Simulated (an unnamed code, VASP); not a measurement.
**CrAgSe2 in two plane-wave programs**

Wanted: the spread between two codes on one cell, functional and k mesh. The cell comes out of the VASP series on this material, whose earlier steps may have relaxed, scaled or displaced it; both programs get it as it stands.

Program: the unnamed code. Level of theory: plane waves, with VASP 6.6.1 beside it; relaxation of cell and atoms at PBEsol, DFT+U. Results are calculated unless marked as measured.

## 1. The structure

Symmetry: R3m, No. 160, trigonal system. The conventional cell has a = 3.737 Å, b = 3.737 Å, c = 20.784 Å, α = 90.00°, β = 90.00°, γ = 120.00°. Nearest to Ag lie 4 Se at 2.51 to 2.72 Å. Nearest to Se lie 3 Cr at 2.59 Å and 3 Ag at 2.72 Å. Nearest to Se lie 1 Ag at 2.51 Å and 3 Cr at 2.53 Å. Cr has 6 Se at 2.53 to 2.59 Å nearest. Farther neighbours and most contacts between anions are not listed.

Coordinates:

```xyz
4
Lattice="1.8686 1.0789 6.9279 -1.8686 1.0789 6.9279 0.0000 -2.1577 6.9279" Properties=species:S:1:pos:R:3 pbc="T T T"
Ag    0.0000    0.0000   17.7776
Se    0.0000    0.0000    5.5850
Se    0.0000    0.0000   15.2692
Cr    0.0000    0.0000    0.0885
```

## 2. VASP: relaxation of cell and atoms, PBEsol, DFT+U

The relaxed volume is the usual yardstick between codes: its relative difference is about their pressure difference at one cell divided by the bulk modulus.

Lines of VASP's logs that name or quote its potential files are left out.

Input file INCAR:

```
SYSTEM = CrAgSe2
PREC = Accurate
ENCUT = 450
EDIFF = 1E-07
NELM = 100
ISMEAR = 0
SIGMA = 0.03
LREAL = .FALSE.
ALGO = Normal
GGA = PS
NBANDS = 27
ISPIN = 2
MAGMOM = 0 0 0 3
LDAU = .TRUE.
LDAUTYPE = 2
LDAUL = 2 -1 2
LDAUU = 5 0 3.7
LDAUJ = 0 0 0
LDAUPRINT = 1
LASPH = .TRUE.
LMAXMIX = 4
LORBIT = 11
LWAVE = .FALSE.
LCHARG = .FALSE.
KPAR = 8
IBRION = 2
NSW = 50
ISIF = 3
EDIFFG = -0.002
```

Input file POSCAR:

```
CrAgSe2
1.0
    1.8686233031      1.0788501671      6.9279375746
   -1.8686233031      1.0788501671      6.9279375746
    0.0000000000     -2.1577003342      6.9279375746
Ag Se Cr
1 2 1
Direct
    0.8553566277      0.8553566277      0.8553566277
    0.2687195673      0.2687195673      0.2687195673
    0.7346673819      0.7346673819      0.7346673819
    0.0042564230      0.0042564230      0.0042564230
```

Input file KPOINTS:

```
Automatic mesh
0
Gamma
10 10 10
0 0 0
```

Potentials, in the order of the species: Ag, Se and Cr_pv (PBE family, release 64).

Started as:

```bash
$ mpirun -np 8 vasp_std
```

Numbers of over 12 decimals in the logs are rounded to 6 here.

Output:

```text
[banner, memory and clock lines left out]
running    8 mpi-ranks, on    1 nodes
 distrk:  each k-point on    1 cores,    8 groups
 distr:  one band on    1 cores,    1 groups

 POSCAR found type information on POSCAR AgSeCr
 POSCAR found :  3 types and       4 ions
|                                                                             |
|           W    W    AA    RRRRR   N    N  II  N    N   GGGG   !!!           |
|           W    W   A  A   R    R  NN   N  II  NN   N  G    G  !!!           |
|           W    W  A    A  R    R  N N  N  II  N N  N  G       !!!           |
|           W WW W  AAAAAA  RRRRR   N  N N  II  N  N N  G  GGG   !            |
|           WW  WW  A    A  R   R   N   NN  II  N   NN  G    G                |
|           W    W  A    A  R    R  N    N  II  N    N   GGGG   !!!           |
|                                                                             |
|     For optimal performance we recommend to set                             |
|       NCORE = 2 up to number-of-cores-per-socket                            |
|     NCORE specifies how many cores store one orbital (NPAR=cpu/NCORE).      |
|     This setting can greatly improve the performance of VASP for DFT.       |
|     The default, NCORE=1 might be grossly inefficient on modern             |
|     multi-core architectures or massively parallel machines. Do your        |
|     Unfortunately you need to use the default for GW and RPA                |
|     calculations (for HF NCORE is supported but not extensively tested      |
|     yet).                                                                   |
|                                                                             |

|                                                                             |
|               ----> ADVICE to this user running VASP <----                  |
|                                                                             |
|     You enforced a specific xc type in the INCAR file but a different       |
|     [... a line on the potential file left out ...]
|     I HOPE YOU KNOW WHAT YOU ARE DOING!                                     |
|                                                                             |

 LDA part: xc-table for (Slater+PW92), standard interpolation
 POSCAR, INCAR and KPOINTS ok, starting setup
 FFT: planning ... GRIDC
 FFT: planning ... GRID_SOFT
 FFT: planning ... GRID
 WAVECAR not read
 entering main loop
       N       E                     dE             d eps       ncg     rms          rms(c)
DAV:   1     0.242667509787E+03    0.24267E+03   -0.15688E+04 13168   0.110E+03
DAV:   2    -0.569957335509E+01   -0.24837E+03   -0.23763E+03 13108   0.292E+02
DAV:   3    -0.189652328061E+02   -0.13266E+02   -0.13072E+02 15386   0.705E+01
DAV:   4    -0.191633361007E+02   -0.19810E+00   -0.19776E+00 14751   0.853E+00
DAV:   5    -0.191679800619E+02   -0.46440E-02   -0.46428E-02 16709   0.130E+00    0.136E+01
DAV:   6    -0.196779944037E+02   -0.51001E+00   -0.19459E+01 14089   0.364E+01    0.146E+01
DAV:   7    -0.187115350322E+02    0.96646E+00   -0.56364E+00 14584   0.327E+01    0.578E+00
DAV:   8    -0.187686795835E+02   -0.57145E-01   -0.43298E-01 14044   0.367E+00    0.288E+00
DAV:   9    -0.187821864079E+02   -0.13507E-01   -0.74524E-02 15275   0.233E+00    0.627E-01
DAV:  10    -0.187843894617E+02   -0.22031E-02   -0.14651E-02 15865   0.836E-01    0.213E-01
DAV:  11    -0.187847274629E+02   -0.33800E-03   -0.71877E-04 15257   0.175E-01    0.114E-01
DAV:  12    -0.187848020290E+02   -0.74566E-04   -0.23177E-04 15941   0.121E-01    0.609E-02
DAV:  13    -0.187848236750E+02   -0.21646E-04   -0.93824E-05 15346   0.915E-02    0.290E-02
DAV:  14    -0.187848355539E+02   -0.11879E-04   -0.19400E-05 14077   0.284E-02    0.125E-02
DAV:  15    -0.187848367130E+02   -0.11590E-05   -0.22897E-06 15935   0.120E-02    0.421E-03
DAV:  16    -0.187848369001E+02   -0.18714E-06   -0.52468E-07 13906   0.450E-03    0.214E-03
DAV:  17    -0.187848369989E+02   -0.98735E-07   -0.13940E-07 10400   0.351E-03
   1 F= -.18784837E+02 E0= -.18784837E+02  d E =-.187848E+02  mag=     3.0000
[... from here on, the cycles between the ionic steps are left out ...]
   6 F= -.18784851E+02 E0= -.18784851E+02  d E =-.141014E-04  mag=     3.0000
   7 F= -.18784851E+02 E0= -.18784851E+02  d E =-.142478E-04  mag=     3.0000
   8 F= -.18784851E+02 E0= -.18784851E+02  d E =-.141458E-04  mag=     3.0000
   9 F= -.18784854E+02 E0= -.18784854E+02  d E =-.281597E-05  mag=     3.0000
  10 F= -.18784853E+02 E0= -.18784853E+02  d E =-.226961E-05  mag=     3.0000
  11 F= -.18784854E+02 E0= -.18784854E+02  d E =-.272003E-05  mag=     3.0000
  12 F= -.18784854E+02 E0= -.18784854E+02  d E =-.293982E-05  mag=     3.0000
  13 F= -.18784854E+02 E0= -.18784854E+02  d E =-.294861E-05  mag=     3.0000
  14 F= -.18784854E+02 E0= -.18784854E+02  d E =-.290169E-05  mag=     3.0000
  15 F= -.18784854E+02 E0= -.18784854E+02  d E =-.285072E-05  mag=     3.0000
  16 F= -.18784855E+02 E0= -.18784854E+02  d E =-.508292E-06  mag=     3.0000
  17 F= -.18784855E+02 E0= -.18784855E+02  d E =-.712652E-06  mag=     3.0000
  18 F= -.18784855E+02 E0= -.18784855E+02  d E =-.694752E-06  mag=     3.0000
  19 F= -.18784855E+02 E0= -.18784855E+02  d E =-.688970E-06  mag=     3.0000
 curvature:  -0.02 expect dE=-0.751E-08 dE for cont linesearch -0.391E-08
 ZBRENT: bisectioning
 opt :   0.7555  next Energy=   -18.784855 (dE=-0.721E-06)
 bond charge predicted
       N       E                     dE             d eps       ncg     rms          rms(c)
DAV:   1    -0.187848546894E+02    0.11226E-07   -0.77145E-07 11649   0.101E-02    0.879E-04
DAV:   2    -0.187848546820E+02    0.73760E-08   -0.75474E-08  7588   0.285E-03
  20 F= -.18784855E+02 E0= -.18784855E+02  d E =-.686605E-06  mag=     3.0000
 curvature:  -0.16 expect dE=-0.158E-06 dE for cont linesearch -0.876E-08
 trial: gam= 0.00000 g(F)=  0.190E-06 g(S)=  0.774E-06 ort =-0.366E-06 (trialstep = 0.109E+01)
 search vector abs. value=  0.963E-06
 reached required accuracy - stopping structural energy minimisation
```

Parts of OUTCAR (step 2):

```text
ion  position               nearest neighbor table
   1  0.855  0.855  0.855-   3 2.51   2 2.72   2 2.72   2 2.72   4 3.09
   2  0.269  0.269  0.269-   4 2.59   4 2.59   4 2.59   1 2.72   1 2.72   1 2.72
   3  0.735  0.735  0.735-   1 2.51   4 2.53   4 2.53   4 2.53
   4  0.004  0.004  0.004-   3 2.53   3 2.53   3 2.53   2 2.59   2 2.59   2 2.59   1 3.09

  LATTYP: Found a trigonal (rhomboedric) cell.
 ALAT       =     7.2561690836
 COS(alpha) =     0.8673648208

 Subroutine GETGRP returns: Found  6 space group operations
 (whereof  6 operations were pure point group operations)

The static configuration has the point symmetry C_3v.

 Found    116 irreducible k-points:

   k-points           NKPTS =    116   k-points in BZ     NKDIM =    116   number of bands    NBANDS=     27

   dimension x,y,z NGX =    50 NGY =   50 NGZ =   50
   dimension x,y,z NGXF=   100 NGYF=  100 NGZF=  100

   ENCUT  =  450.0 eV  33.07 Ry    5.75 a.u.  12.55 12.55 12.55*2*pi/ulx,y,z

   NELECT =      35.0000    total number of electrons

 k-points in reciprocal lattice and weights: Automatic mesh
   0.00000000  0.00000000  0.00000000       0.001
   0.10000000  0.00000000 -0.00000000       0.006
   0.20000000  0.00000000 -0.00000000       0.006
   0.30000000 -0.00000000 -0.00000000       0.006
   0.40000000 -0.00000000 -0.00000000       0.006
   0.50000000  0.00000000 -0.00000000       0.003
   0.10000000  0.10000000 -0.00000000       0.006
   0.20000000  0.10000000 -0.00000000       0.012
   0.30000000  0.10000000 -0.00000000       0.012
[...]
-0.30000000  0.20000000  0.20000000       0.006
[...]
0.0757  0.0000  0.0000  0.0659 -0.0000
  0.0000  0.1193  0.0000  0.0000  0.0659
  0.0000  0.0000  0.0272 -0.0000  0.0000
  0.0659  0.0000 -0.0000  0.1193 -0.0000
 -0.0000  0.0659  0.0000 -0.0000  0.0757

 occupancies and eigenvectors

  o =  0.0272  v =  0.0000  0.0000  0.0000  0.0000  0.0000  0.0000  0.0000  1.0000  0.0000 -0.0000      0.0000  0.0000  0.0000  0.0000  0.0000  0.0000  0.0000  0.0000  0.0000  0.0000
  o =  0.0281  v =  0.0000  0.0000  0.0000  0.0000  0.0000 -0.8106  0.0000  0.0000  0.5856 -0.0000      0.0000  0.0000  0.0000  0.0000  0.0000  0.0000  0.0000  0.0000  0.0000  0.0000
  o =  0.0281  v =  0.0000  0.0000  0.0000  0.0000  0.0000  0.0000  0.5856 -0.0000  0.0000 -0.8106      0.0000  0.0000  0.0000  0.0000  0.0000  0.0000  0.0000  0.0000  0.0000  0.0000
  o =  0.1669  v =  0.0000  0.0000  0.0000  0.0000  0.0000 -0.5856  0.0000 -0.0000 -0.8106  0.0000      0.0000  0.0000  0.0000  0.0000  0.0000  0.0000  0.0000  0.0000  0.0000  0.0000
  o =  0.1669  v =  0.0000  0.0000  0.0000  0.0000  0.0000  0.0000 -0.8106 -0.0000  0.0000 -0.5856      0.0000  0.0000  0.0000  0.0000  0.0000  0.0000  0.0000  0.0000  0.0000  0.0000
  o =  0.4554  v =  0.5615  0.0000  0.0000  0.8275 -0.0000  0.0000  0.0000  0.0000  0.0000  0.0000      0.0000  0.0000  0.0000  0.0000  0.0000  0.0000  0.0000  0.0000  0.0000  0.0000
  o =  0.4554  v =  0.0000  0.8275 -0.0000  0.0000  0.5615  0.0000  0.0000  0.0000  0.0000  0.0000      0.0000  0.0000  0.0000  0.0000  0.0000  0.0000  0.0000  0.0000  0.0000  0.0000
  o =  0.9107  v = -0.8275  0.0000  0.0000  0.5615 -0.0000  0.0000  0.0000  0.0000  0.0000  0.0000      0.0000  0.0000  0.0000  0.0000  0.0000  0.0000  0.0000  0.0000  0.0000  0.0000
  o =  0.9107  v =  0.0000  0.5615  0.0000  0.0000 -0.8275  0.0000  0.0000  0.0000  0.0000  0.0000      0.0000  0.0000  0.0000  0.0000  0.0000  0.0000  0.0000  0.0000  0.0000  0.0000
  o =  0.9112  v =  0.0000  0.0000 -1.0000  0.0000 -0.0000  0.0000  0.0000  0.0000  0.0000  0.0000      0.0000  0.0000  0.0000  0.0000  0.0000  0.0000  0.0000  0.0000  0.0000  0.0000

 average (electrostatic) potential at core
       1 -72.7717       2 -53.1964       3 -52.9919       4 -71.4709

 E-fermi :   4.9248

 spin component 1
 k-point     1 :       0.0000    0.0000    0.0000
  band No.  band energies     occupation
    ...
     15       2.2914      1.00000
     16       2.2914      1.00000
     17       4.0508      1.00000
     18       4.8441      0.99993
     19       4.8441      0.99993
     20       6.5346      0.00000
     21       6.7275      0.00000
     22       6.7275      0.00000
     23       9.5604      0.00000
     24      10.2470      0.00000
    ...

 k-point     2 :       0.1000    0.0000   -0.0000
  band No.  band energies     occupation
    ...
     15       2.2141      1.00000
     16       2.2180      1.00000
     17       4.0504      1.00000
     18       4.3501      1.00000
     19       4.7511      1.00000
     20       6.1405      0.00000
     21       6.6443      0.00000
     22       7.2052      0.00000
     23      10.1333      0.00000
     24      10.2471      0.00000
    ...

 k-point     3 :       0.2000    0.0000   -0.0000
  band No.  band energies     occupation
    ...
     15       2.0249      1.00000
     16       2.1648      1.00000
     17       3.2483      1.00000
     18       4.4200      1.00000
     19       4.4559      1.00000
     20       5.4217      0.00000
     21       6.4971      0.00000
     22       8.0989      0.00000
     23      10.2445      0.00000
     24      10.3588      0.00000
    ...

 k-point     4 :       0.3000   -0.0000   -0.0000
  band No.  band energies     occupation
    ...
     15       1.8329      1.00000
     16       2.1105      1.00000
     17       2.7775      1.00000
     18       3.8335      1.00000
     19       3.9986      1.00000
     20       5.4538      0.00000
     21       6.3905      0.00000
     22       8.8192      0.00000
     23       9.9687      0.00000
     24      10.2476      0.00000
    ...

 k-point     5 :       0.4000   -0.0000   -0.0000
  band No.  band energies     occupation
    ...
     15       2.0835      1.00000
     16       2.1388      1.00000
     17       2.4584      1.00000
     18       3.1948      1.00000
     19       3.5066      1.00000
     20       5.5783      0.00000
     21       6.3285      0.00000
     22       9.1152      0.00000
     23       9.7294      0.00000
     24       9.9557      0.00000
    ...

 k-point     6 :       0.5000    0.0000   -0.0000
  band No.  band energies     occupation
    ...
     15       2.3081      1.00000
     16       2.3247      1.00000
     17       2.4538      1.00000
     18       2.6776      1.00000
     19       3.2325      1.00000
     20       5.6129      0.00000
     21       6.3069      0.00000
     22       9.0075      0.00000
     23       9.7332      0.00000
     24       9.8507      0.00000
    ...

  Total        0.0038373      0.0038373      0.0058897      0.0000000      0.0000000      0.0000000
  in kB        0.0733408      0.0733408      0.1125671      0.0000000      0.0000000      0.0000000
  external PRESSURE =       0.0864162 kB  Pullay stress =       0.0000000 kB

  energy-cutoff  :      450.00
  volume of cell :       83.83
      direct lattice vectors                 reciprocal lattice vectors
     1.869440863  1.079322185  6.924290094     0.267459651  0.154417901  0.048139712
    -1.869440863  1.079322185  6.924290094    -0.267459651  0.154417901  0.048139712
     0.000000000 -2.158644371  6.924290094     0.000000000 -0.308835803  0.048139712

 POSITION                                       TOTAL-FORCE (eV/Angst)
 -----------------------------------------------------------------------------------
      0.00000      0.00000     17.76875         0.000000     -0.000000      0.001663
      0.00000      0.00000      5.58173        -0.000000      0.000000     -0.000778
      0.00000      0.00000     15.26038        -0.000000      0.000000     -0.000151
      0.00000      0.00000      0.08900        -0.000000      0.000000     -0.000733
 -----------------------------------------------------------------------------------
    total drift:                                0.000000      0.000000      0.000015

  FREE ENERGIE OF THE ION-ELECTRON SYSTEM (eV)
  ---------------------------------------------------
  free  energy   TOTEN  =       -18.7848546820 eV

  energy  without entropy=      -18.7848546569  energy(sigma->0) =      -18.78485467

 reached required accuracy - stopping structural energy minimisation

 total charge
# of ion       s       p       d       tot
------------------------------------------
    1        0.315   0.233   9.479  10.028
    2        1.447   2.391   0.037   3.875
    3        1.444   2.399   0.036   3.879
    4        0.268   6.249   4.037  10.554
--------------------------------------------------
tot          3.475  11.271  13.590  28.336

 magnetization (x)
# of ion       s       p       d       tot
------------------------------------------
    1       -0.002  -0.007  -0.017  -0.026
    2       -0.005  -0.136   0.006  -0.136
    3       -0.009  -0.186   0.009  -0.187
    4        0.038   0.038   3.216   3.292
--------------------------------------------------
tot          0.021  -0.292   3.214   2.944

[... 6 further parts left out ...]
```

CONTCAR:

```
CrAgSe2
   1.00000000000000
     1.8694408629189889    1.0793221854816262    6.9242900936507024
    -1.8694408629189889    1.0793221854816262    6.9242900936507024
     0.0000000000000000   -2.1586443709632523    6.9242900936507024
  Ag              Se              Cr
     1     2     1
Direct
     0.8553823298902390    0.8553823298902390    0.8553823298902390
     0.2687026950509441    0.2687026950509441    0.2687026950509441
     0.7346303098438125    0.7346303098438125    0.7346303098438125
     0.0042846651150088    0.0042846651150088    0.0042846651150088
```

(Continued in part 2 of 2.)

[Lines on the potential files, build, host, timing and source positions are cut from VASP's logs without a mark.]

[Logs are printed without paths, hosts, clocks, repeated set-up lines and the standing remarks that a program may print on its own settings, such as how far it seeks lower states.]

[Hosts, paths, dates, database ids (printed as entryN), source tags and the programs' standing remarks are cut or masked in the printed files.]
